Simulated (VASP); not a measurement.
# TaO2 (P-42_1m) in VASP: further runs, part 2 of 2

VASP 6.6.1. The steps go on from the part before.

### 4 Single point, PBEsol (atoms displaced along a vibrational mode)

Contents of INCAR:

```
ALGO = Normal
EDIFF = 1E-6
ENCUT = 520
GGA = PS
ISIF = 2
ISMEAR = 0
LASPH = T
LCHARG = T
LELF = T
LREAL = F
LVHAR = T
LWAVE = F
NBANDS = 32
NELM = 100
PREC = Accurate
SIGMA = 0.15
```

Contents of KPOINTS:

```
k-points
0
Gamma
  10 10 16
```

Contents of POSCAR:

```
TaO2
1.0
    4.9509447767      0.0000000000      0.0000000000
    0.0000000000      4.9509447767      0.0000000000
    0.0000000000      0.0000000000      2.8508241395
Ta O
2 4
Direct
    0.0000000000      0.0000000000      0.4473836362
    0.5000000000      0.5000000000      0.0526163638
    0.7134360094      0.2865639906      0.5378971592
    0.2865639906      0.7134360094      0.5378971592
    0.2134360094      0.2134360094     -0.0378971592
    0.7865639906      0.7865639906     -0.0378971592
```

Potentials or basis: VASP PAW PBE potentials, release 64 (Ta_pv, O).

Run with:

```console
$ cat potpaw_PBE.64/Ta_pv/POTCAR potpaw_PBE.64/O/POTCAR > POTCAR
$ mpirun -np 1 vasp_std > vasp.out
```

OUTCAR:

```text
EDIFF = 1E-6
   ENCUT = 520
   GGA = PS
   ISIF = 2
   ISMEAR = 0
   LASPH = T
   LREAL = F
   NELM = 100
   PREC = Accurate

 ion  position               nearest neighbor table
   1  0.000  0.000  0.447-   3 2.02   4 2.02   5 2.04   6 2.04   5 2.09   6 2.09
   2  0.500  0.500  0.053-   5 2.02   6 2.02   3 2.04   4 2.04   3 2.09   4 2.09
   3  0.713  0.287  0.538-   1 2.02   2 2.04   2 2.09
   4  0.287  0.713  0.538-   1 2.02   2 2.04   2 2.09
   5  0.213  0.213  0.962-   2 2.02   1 2.04   1 2.09
   6  0.787  0.787  0.962-   2 2.02   1 2.04   1 2.09

  LATTYP: Found a simple tetragonal cell.
 ALAT       =     4.9509447767
 C/A-ratio  =     0.5758141664

  Lattice vectors:

 A1 = (   4.9509447767,   0.0000000000,   0.0000000000)
 A2 = (   0.0000000000,   4.9509447767,   0.0000000000)
 A3 = (   0.0000000000,   0.0000000000,   2.8508241395)

Analysis of symmetry for initial positions (statically):
=====================================================================
 Subroutine PRICEL returns:
 Original cell was already a primitive cell.

 Routine SETGRP: Setting up the symmetry group for a
 simple tetragonal supercell.

 Subroutine GETGRP returns: Found  8 space group operations
 (whereof  4 operations were pure point group operations)
 out of a pool of 16 trial point group operations.

The static configuration has the point symmetry C_2v.
 The point group associated with its full space group is D_2d.

Analysis of symmetry for dynamics (positions and initial velocities):
=====================================================================
 Subroutine PRICEL returns:
 Original cell was already a primitive cell.

 Routine SETGRP: Setting up the symmetry group for a
 simple tetragonal supercell.

 Subroutine GETGRP returns: Found  8 space group operations
 (whereof  4 operations were pure point group operations)
 out of a pool of 16 trial point group operations.

The dynamic configuration has the point symmetry C_2v.
 The point group associated with its full space group is D_2d.

 Subroutine INISYM returns: Found  8 space group operations
 (whereof  4 operations are pure point group operations),
 and found     1 'primitive' translations

----------------------------------------------------------------------------------------

                                     Primitive cell

  volume of cell :      69.8790

  direct lattice vectors                    reciprocal lattice vectors
     4.950944777  0.000000000  0.000000000     0.201981651  0.000000000  0.000000000
     0.000000000  4.950944777  0.000000000     0.000000000  0.201981651  0.000000000
     0.000000000  0.000000000  2.850824139     0.000000000  0.000000000  0.350775759

  length of vectors
     4.950944777  4.950944777  2.850824139     0.201981651  0.201981651  0.350775759

  position of ions in fractional coordinates (direct lattice)
     0.000000000  0.000000000  0.447383636
     0.500000000  0.500000000  0.052616364
     0.713436009  0.286563991  0.537897159
     0.286563991  0.713436009  0.537897159
     0.213436009  0.213436009  0.962102841
     0.786563991  0.786563991  0.962102841
[... 33 lines left out ...]

 Found    189 irreducible k-points:

 Following reciprocal coordinates:
            Coordinates               Weight
  0.000000  0.000000  0.000000      1.000000
  0.100000  0.000000  0.000000      4.000000
  0.200000  0.000000  0.000000      4.000000
  0.300000  0.000000  0.000000      4.000000
  0.400000  0.000000  0.000000      4.000000
  0.500000  0.000000  0.000000      2.000000
[... 16 lines left out ...]
  0.100000  0.000000  0.062500      8.000000
  0.200000  0.000000  0.062500      8.000000
 [... further k-points ...]
   k-points           NKPTS =    189   k-points in BZ     NKDIM =    189   number of bands    NBANDS=     32
   number of dos      NEDOS =    301   number of ions     NIONS =      6
   total plane-waves  NPLWV =  38400
   dimension x,y,z NGX =    40 NGY =   40 NGZ =   24
   dimension x,y,z NGXF=    80 NGYF=   80 NGZF=   48
   ions per type =               2   4
   NGX,Y,Z   is equivalent  to a cutoff of  13.43, 13.43, 14.00 a.u.
   NGXF,Y,Z  is equivalent  to a cutoff of  26.86, 26.86, 27.99 a.u.
 SYSTEM =  unknown system
   PREC   = accura    normal or accurate (medium, high low for compatibility)
   ISTART =      0    job   : 0-new  1-cont  2-samecut
   ICHARG =      2    charge: 1-file 2-atom 10-const
   ISPIN  =      1    spin polarized calculation?
   LNONCOLLINEAR =      F non collinear calculations
   LSORBIT =      F    spin-orbit coupling
   LASPH  =      T    aspherical Exc in radial PAW
   ENCUT  =  520.0 eV  38.22 Ry    6.18 a.u.   9.21  9.21  5.30*2*pi/ulx,y,z
   NELM   =    100;   NELMIN=  2; NELMDL= -5     # of ELM steps
   EDIFF  = 0.1E-05   stopping-criterion for ELM
   LREAL  =      F    real-space projection
   EDIFFG = 0.1E-04   stopping-criterion for IOM
   NSW    =      0    number of steps for IOM
   IBRION =     -1    ionic relax: 0-MD 1-quasi-New 2-CG
   NFREE  =      0    steps in history (QN), initial steepest desc. (CG)
   ISIF   =      2    stress and relaxation
   ISYM   =      2    0-nonsym 1-usesym 2-fastsym
   POTIM  = 0.5000    time-step for ionic-motion
   TEBEG  =    0.0;   TEEND  =   0.0 temperature during run
   PSTRESS=    0.0 pullay stress
   NELECT =      46.0000    total number of electrons
   NUPDOWN=      -1.0000    fix difference up-down
   EMIN   =  10.00;   EMAX   =-10.00  energy-range for DOS
   EFERMI =   0.00;   METHOD = LEGACY
   ISMEAR =     0;   SIGMA  =   0.15  broadening in eV -4-tet -1-fermi 0-gaus
   EFERMI_NEDOS =   21; number of points for ismear=-14 and -15
   IALGO  =     38    algorithm
   IMIX   =      4    mixing-type and parameters
     AMIX     =   0.40;   BMIX     =  1.00
     AMIX_MAG =   1.60;   BMIX_MAG =  1.00
  volume/ion in A,a.u.               =      11.65        78.59
  Fermi-wavevector in a.u.,A,eV,Ry     =   1.424116  2.691188 27.594047  2.028105
  Thomas-Fermi vector in A             =   2.544641
   LORBIT       =      0    0 simple, 1 ext, 2 COOP (PROOUT), +10 PAW based schemes
   GGA     = PS    functional components
   LHFCALC =     F    Hartree Fock is set to
   AEXX    =    0.0000 exact exchange contribution
   IVDW    =     0    specifies the selected vdW correction
   LEPSILON=     F    determine dielectric tensor
   LRPA    =     F    only Hartree local field effects (RPA)
 non-spin polarized calculation
 Gauss-broadening in eV      SIGMA  =   0.15
  energy-cutoff  :      520.00
  volume of cell :       69.88
 maximum number of plane-waves:      1914
 NGX is ok and might be reduce to    40
   NGX = 19   NGY = 19   NGZ = 11

 number of electron      45.9999988 magnetization

 Free energy of the ion-electron system (eV)
  ---------------------------------------------------
  ext. energy  EPLUGINS =         0.00000000
  ---------------------------------------------------
  free energy    TOTEN  =       -61.62122798 eV

  energy without entropy =      -61.59371712  energy(sigma->0) =      -61.60747255

 E-fermi :   5.6732     XC(G=0): -11.7335

 val. band max:        5.6705744896   @ k =   0.1000   0.1000   0.1875
 cond. band min:       5.6783077527   @ k =   0.4000   0.3000   0.1875
 fundamental gap:      0.0077332631
 Fermi energy:         5.6731720516

 k-point     1 :       0.0000    0.0000    0.0000
  band No.  band energies     occupation
      1     -30.8468      2.00000
      2     -30.8468      2.00000
      3     -30.5401      2.00000
      4     -30.5401      2.00000
      5     -30.1518      2.00000
      6     -30.1291      2.00000
[... 829 lines left out ...]
     31      11.4668      0.00000
     32      11.6122      0.00000

 [... further k-points ...]

------------------------ aborting loop because EDIFF is reached ----------------------------------------

  FORCE on cell =-STRESS in cart. coord.  units (eV):
  Direction    XX          YY          ZZ          XY          YZ          ZX
  --------------------------------------------------------------------------------------
  -------------------------------------------------------------------------------------
  Total       -0.8230531     -0.8230531      0.6070647      0.0000000      0.0000000      0.0000000
  in kB      -18.8708674    -18.8708674     13.9187097      0.0000000      0.0000000      0.0000000
  external PRESSURE =      -7.9410084 kB  Pullay stress =       0.0000000 kB

 VOLUME and BASIS-vectors are now :
 -----------------------------------------------------------------------------
  energy-cutoff  :      520.00
  volume of cell :       69.88
      direct lattice vectors                 reciprocal lattice vectors
     4.950944777  0.000000000  0.000000000     0.201981651  0.000000000  0.000000000
     0.000000000  4.950944777  0.000000000     0.000000000  0.201981651  0.000000000
     0.000000000  0.000000000  2.850824139     0.000000000  0.000000000  0.350775759

 POSITION                                       TOTAL-FORCE (eV/Angst)
 -----------------------------------------------------------------------------------
      0.00000      0.00000      1.27541         0.000000      0.000000      0.915509
      2.47547      2.47547      0.15000         0.000000      0.000000     -0.915509
      3.53218      1.41876      1.53345         0.200143     -0.200143     -0.097633
      1.41876      3.53218      1.53345        -0.200143      0.200143     -0.097633
      1.05671      1.05671      2.74279         0.200143      0.200143      0.097633
      3.89423      3.89423      2.74279        -0.200143     -0.200143      0.097633
 -----------------------------------------------------------------------------------
    total drift:                                0.000000      0.000000      0.000000

  FREE ENERGIE OF THE ION-ELECTRON SYSTEM (eV)
  ---------------------------------------------------
  free  energy   TOTEN  =       -61.6212279777 eV

  energy  without entropy=      -61.5937171245  energy(sigma->0) =      -61.60747255
```

OSZICAR:

```text
N       E                     dE             d eps       ncg     rms          rms(c)
DAV:   1     0.405374872471E+03    0.40537E+03   -0.25879E+04 12096   0.147E+03
DAV:   2    -0.444669615183E+02   -0.44984E+03   -0.43278E+03 14648   0.423E+02
DAV:   3    -0.702595832040E+02   -0.25793E+02   -0.25523E+02 15024   0.100E+02
DAV:   4    -0.705859136789E+02   -0.32633E+00   -0.32576E+00 14560   0.121E+01
DAV:   5    -0.705911094227E+02   -0.51957E-02   -0.51941E-02 15672   0.129E+00    0.399E+01
DAV:   6    -0.619593121971E+02    0.86318E+01   -0.40102E+01 14240   0.400E+01    0.164E+01
DAV:   7    -0.617159111090E+02    0.24340E+00   -0.22205E+00 13936   0.921E+00    0.112E+01
DAV:   8    -0.616329796392E+02    0.82931E-01   -0.34794E-01 15032   0.479E+00    0.254E+00
DAV:   9    -0.616217937680E+02    0.11186E-01   -0.26005E-02 14024   0.125E+00    0.225E-01
DAV:  10    -0.616212431073E+02    0.55066E-03   -0.56494E-03 15240   0.514E-01    0.637E-02
DAV:  11    -0.616212133927E+02    0.29715E-04   -0.31067E-04 14120   0.115E-01    0.164E-02
DAV:  12    -0.616212275716E+02   -0.14179E-04   -0.15533E-05 15144   0.247E-02    0.633E-03
DAV:  13    -0.616212279777E+02   -0.40610E-06   -0.21935E-06 12784   0.110E-02
   1 F= -.61621228E+02 E0= -.61607473E+02  d E =-.275109E-01
```

Run time: 5.4 min. Hardware: 1 thread of Intel Xeon 8259CL, shared host; peak memory 0.43 GiB.

Results:

| Quantity | Value |
| --- | --- |
| Free energy | -61.6212 eV |
| Pressure | -0.8 GPa |
| Largest force | 0.916 eV/Å |
| Band gap on the k mesh | zero (bands 23 and 24 overlap by 2.70 eV) |

Forces on the atoms (eV/Å):
```
Ta   0.000  0.000  0.916
Ta   0.000  0.000 -0.916
O    0.200 -0.200 -0.098
O   -0.200  0.200 -0.098
O    0.200  0.200  0.098
O   -0.200 -0.200  0.098
```

Levels at points of the mesh, in eV from the Fermi level:
| k point | band 20 | band 21 | band 22 | band 23 | band 24 | band 25 | band 26 | band 27 |
| --- | --- | --- | --- | --- | --- | --- | --- | --- |
| (0.00, 0.00, 0.00) | -4.07 | -3.88 | -3.25 | -1.63 | -1.40 | 0.43 | 1.69 | 1.69 |
| (0.50, 0.00, 0.00) | -4.46 | -3.97 | -3.97 | -0.91 | -0.91 | 2.13 | 2.13 | 2.57 |
| (0.50, 0.50, 0.00) | -4.88 | -4.13 | -4.13 | -1.58 | -1.58 | 1.78 | 1.78 | 2.61 |
| (0.00, 0.00, 0.50) | -5.33 | -4.44 | -4.44 | 1.12 | 1.12 | 1.41 | 1.43 | 4.00 |
| (0.50, 0.00, 0.50) | -4.86 | -4.39 | -4.39 | -0.44 | -0.44 | 2.09 | 2.09 | 4.21 |
| (0.50, 0.50, 0.50) | -4.70 | -3.96 | -3.96 | 0.75 | 0.75 | 0.93 | 0.93 | 4.16 |

Caveat: the cell differs from its parent crystal (atoms displaced along a vibrational mode); the PAW data sets were made with another functional, which shifts forces and pressure a little; spin-orbit coupling is left out, which moves the levels of the heavy elements.

### 5 Overview

| cell | gap on the mesh (eV) | pressure (GPa) | largest force (eV/Å) |
| --- | --- | --- | --- |
| as given, atomic positions A | none | -4.4 | 1.89 |
| as given, atomic positions B | none | -2.5 | 1.40 |
| as given, atomic positions C | none | -0.8 | 0.92 |

Alike in all rows: task single point; level PBEsol; potentials or basis VASP PAW PBE potentials, release 64 (Ta_pv, O); no spin polarisation; k mesh 10 × 10 × 16; cutoff (eV) 520; smearing gaussian 0.15 eV.

Caveats: the PAW data sets were made with another functional, which shifts forces and pressure a little; spin-orbit coupling is left out, which moves the levels of the heavy elements; the cell stands under tension (at least some runs).

Absolute energies hang on the potentials; compare differences alone.
